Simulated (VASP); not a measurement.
A run of VASP 6.6.1:

INCAR

```
PREC = Accurate ; ENCUT = 520
EDIFF = 1E-6 ; ISMEAR = -1
SIGMA = 0.05 ; LREAL = False
LASPH = True ; NELM = 60
ALGO = Normal ; ISIF = 2
LWAVE = False ; LCHARG = False
LMAXMIX = 4 ; LDAU = True
LDAUTYPE = 2 ; LDAUL = -1 2 -1
LDAUU = 0 6 0 ; LDAUJ = 0 0 0
LDAUPRINT = 1 ; LDIPOL = True
IDIPOL = 3 ; DIPOL = 0.5 0.5 0.500
GGA = PS ; NBANDS = 53
```

KPOINTS

```
regular mesh
0
Gamma
  7 7 1
```

The input POSCAR:

```
Ti2CCl2
1.0
    3.2337955393      0.0000000000      0.0000000000
   -1.6168977697      2.8005490877      0.0000000000
    0.0000000000      0.0000000000     29.8065792579
Cl Ti C
4 4 2
Direct
    0.3333333300      0.6666666600      0.2516222991
    0.6666666700      0.3333333400      0.4378077452
    0.3333333300      0.6666666600      0.5621922548
    0.6666666700      0.3333333400      0.7483777009
    0.6666666700      0.3333333400      0.3082159092
    0.3333333300      0.6666666600      0.3812141350
    0.6666666700      0.3333333400      0.6187858650
    0.3333333300      0.6666666600      0.6917840908
    0.0000000000      0.0000000000      0.3447150221
    0.0000000000      0.0000000000      0.6552849779
```

Potentials or basis: VASP PAW PBE potentials, release 64 (Cl, Ti_sv, C).

Command:

```sh
$ cat potpaw_PBE.64/Cl/POTCAR potpaw_PBE.64/Ti_sv/POTCAR potpaw_PBE.64/C/POTCAR > POTCAR
$ mpirun -np 1 vasp_std > vasp.out
```

Hardware: 1 thread of Intel(R) Xeon(R) Platinum 8375C CPU @ 2.90GHz (Ice Lake), with other jobs on the host.

Q: Estimate the wall time of this run.

A: It took 2.6 min on 1 thread of Intel(R) Xeon(R) Platinum 8375C CPU @ 2.90GHz (Ice Lake), on a shared host, peak memory 0.4 GiB. Counts: scf iterations 26, k points 8.
